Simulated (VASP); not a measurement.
Set up this calculation in VASP 6.6.1, as the native input.

- Task: single point
- Functional: PBEsol
- Potentials or basis: VASP PAW PBE potentials, release 64 (Ti_sv, Sn_d)
- Cutoff: 500 eV
- k mesh: 11 × 11 × 11
- Occupations: methfessel-paxton, width 0.05 eV
- Spin: no spin polarisation
- Dipole correction: no
- Further INCAR settings: ALGO = Normal; EDIFF = 1e-06; NBANDS = 33

The structure of Ti3Sn lies in POSCAR:

```
Ti3Sn
1.0
    0.0000000000      3.2543324452      3.2543324452
    3.2543324452      0.0000000000      3.2543324452
    3.2543324452      3.2543324452      0.0000000000
Ti Sn
3 1
Direct
    0.7500000000      0.7500000000      0.7500000000
    0.2500000000      0.2500000000      0.2500000000
    0.0000000000      0.0000000000      0.0000000000
    0.5000000000      0.5000000000      0.5000000000
```

These files were run (other wordings do the same):

INCAR

```
PREC = Accurate ; ENCUT = 500
EDIFF = 1E-6 ; ISMEAR = 1
SIGMA = 0.05 ; LREAL = F
LASPH = T ; NELM = 120
ALGO = Normal ; ISIF = 2
LWAVE = F ; LCHARG = F
GGA = PS ; NBANDS = 33
GGA_COMPAT = F
```

KPOINTS

```
Automatic mesh
0
Gamma
  11 11 11
```

Potentials or basis: VASP PAW PBE potentials, release 64 (Ti_sv, Sn_d).

Launch:

```sh
$ cat potpaw_PBE.64/Ti_sv/POTCAR potpaw_PBE.64/Sn_d/POTCAR > POTCAR
$ mpirun -np 1 vasp_std > vasp.out
```

Results of the run:

```
Pressure               : -0.1 GPa
Band gap on the k mesh : zero (bands 25 and 26 overlap by 0.34 eV)
```

Caveat: the PAW data sets were made with another functional, which shifts forces and pressure a little; spin-orbit coupling is left out, which moves the levels of the heavy elements.

Run time: 98 s on 1 thread of Intel(R) Xeon(R) Platinum 8488C (Sapphire Rapids) (shared host), peak memory 0.26 GiB.
